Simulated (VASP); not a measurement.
Wanted: the native input for a VASP 6.6.1 run.

```yaml
Task: single point
Functional: PBE
Potentials_or_basis: VASP PAW PBE potentials, release 64 (La, P)
Cutoff: 520 eV
k_mesh: 2 × 2 × 2
Occupations: gaussian, width 0.1 eV
Spin: no spin polarisation
Dipole_correction: no
Further_INCAR_settings: LREAL = Auto; ALGO = Fast; EDIFF = 1e-06; NBANDS = 72
```

The structure of La7P8 (a cell with a defect) lies in POSCAR:

```
La7P8
1.0
    0.0000000000      6.0430460000      6.0430460000
    6.0430460000      0.0000000000      6.0430460000
    6.0430460000      6.0430460000      0.0000000000
La P
7 8
Direct
    0.0044582649     -0.0188303217      0.0079560043
    0.0100757135      0.0010640329      0.5001014389
   -0.0705919664      0.5010424379      0.0001342866
    0.0044438682      0.5089023813      0.4802385254
    0.4924282390      0.0209168522     -0.0077142388
    0.4853582945      0.0010182779      0.5001442154
    0.4924290664      0.4932091366      0.5199949661
    0.2389700492      0.2548891734      0.2462865581
    0.2321591628      0.2552591028      0.7542940266
    0.2646815861      0.7544132545      0.2534377531
    0.2389620235      0.7472270607      0.7539316265
    0.7527697952      0.2147522127      0.2864006827
    0.7713711761      0.2477278015      0.7467514727
    0.7405408630      0.7468767406      0.2459141466
    0.7527767454      0.7873412680      0.7138485294
```

One way to write it, as run:

INCAR

```
SYSTEM = La7P8
PREC     = Accurate       ! precision mode
ENCUT    = 520            ! plane-wave cutoff, eV
EDIFF    = 1E-6           ! SCF threshold, eV
ISMEAR   = 0              ! smearing method
SIGMA    = 0.1            ! smearing width, eV
LREAL    = Auto         
LASPH    = .TRUE.         ! aspherical terms in the spheres
NELM     = 80             ! most SCF steps
ALGO     = Fast           ! electronic algorithm
ISIF     = 2              ! what is computed and relaxed
LWAVE    = .FALSE.        ! write WAVECAR
LCHARG   = .FALSE.        ! write CHGCAR
GGA      = PE             ! functional
NBANDS   = 72             ! bands
```

KPOINTS

```
Automatic mesh
0
G
  2 2 2
  0 0 0
```

Potentials or basis: VASP PAW PBE potentials, release 64 (La, P).

Launch:

```console
$ cat potpaw_PBE.64/La/POTCAR potpaw_PBE.64/P/POTCAR > POTCAR
$ mpirun -np 1 vasp_std > vasp.out
```

It gave:

```
Pressure               : 0.0 GPa
Largest force          : 1.068 eV/Å
Band gap on the k mesh : none (metal or under the smearing width)
```

Caveat: the k mesh is coarse (spacing up to 0.45 Å⁻¹), so the values aren't converged.

Wall time 26 min on 1 thread of Intel(R) Xeon(R) 6975P-C (Granite Rapids) (shared host), peak memory 0.68 GiB.
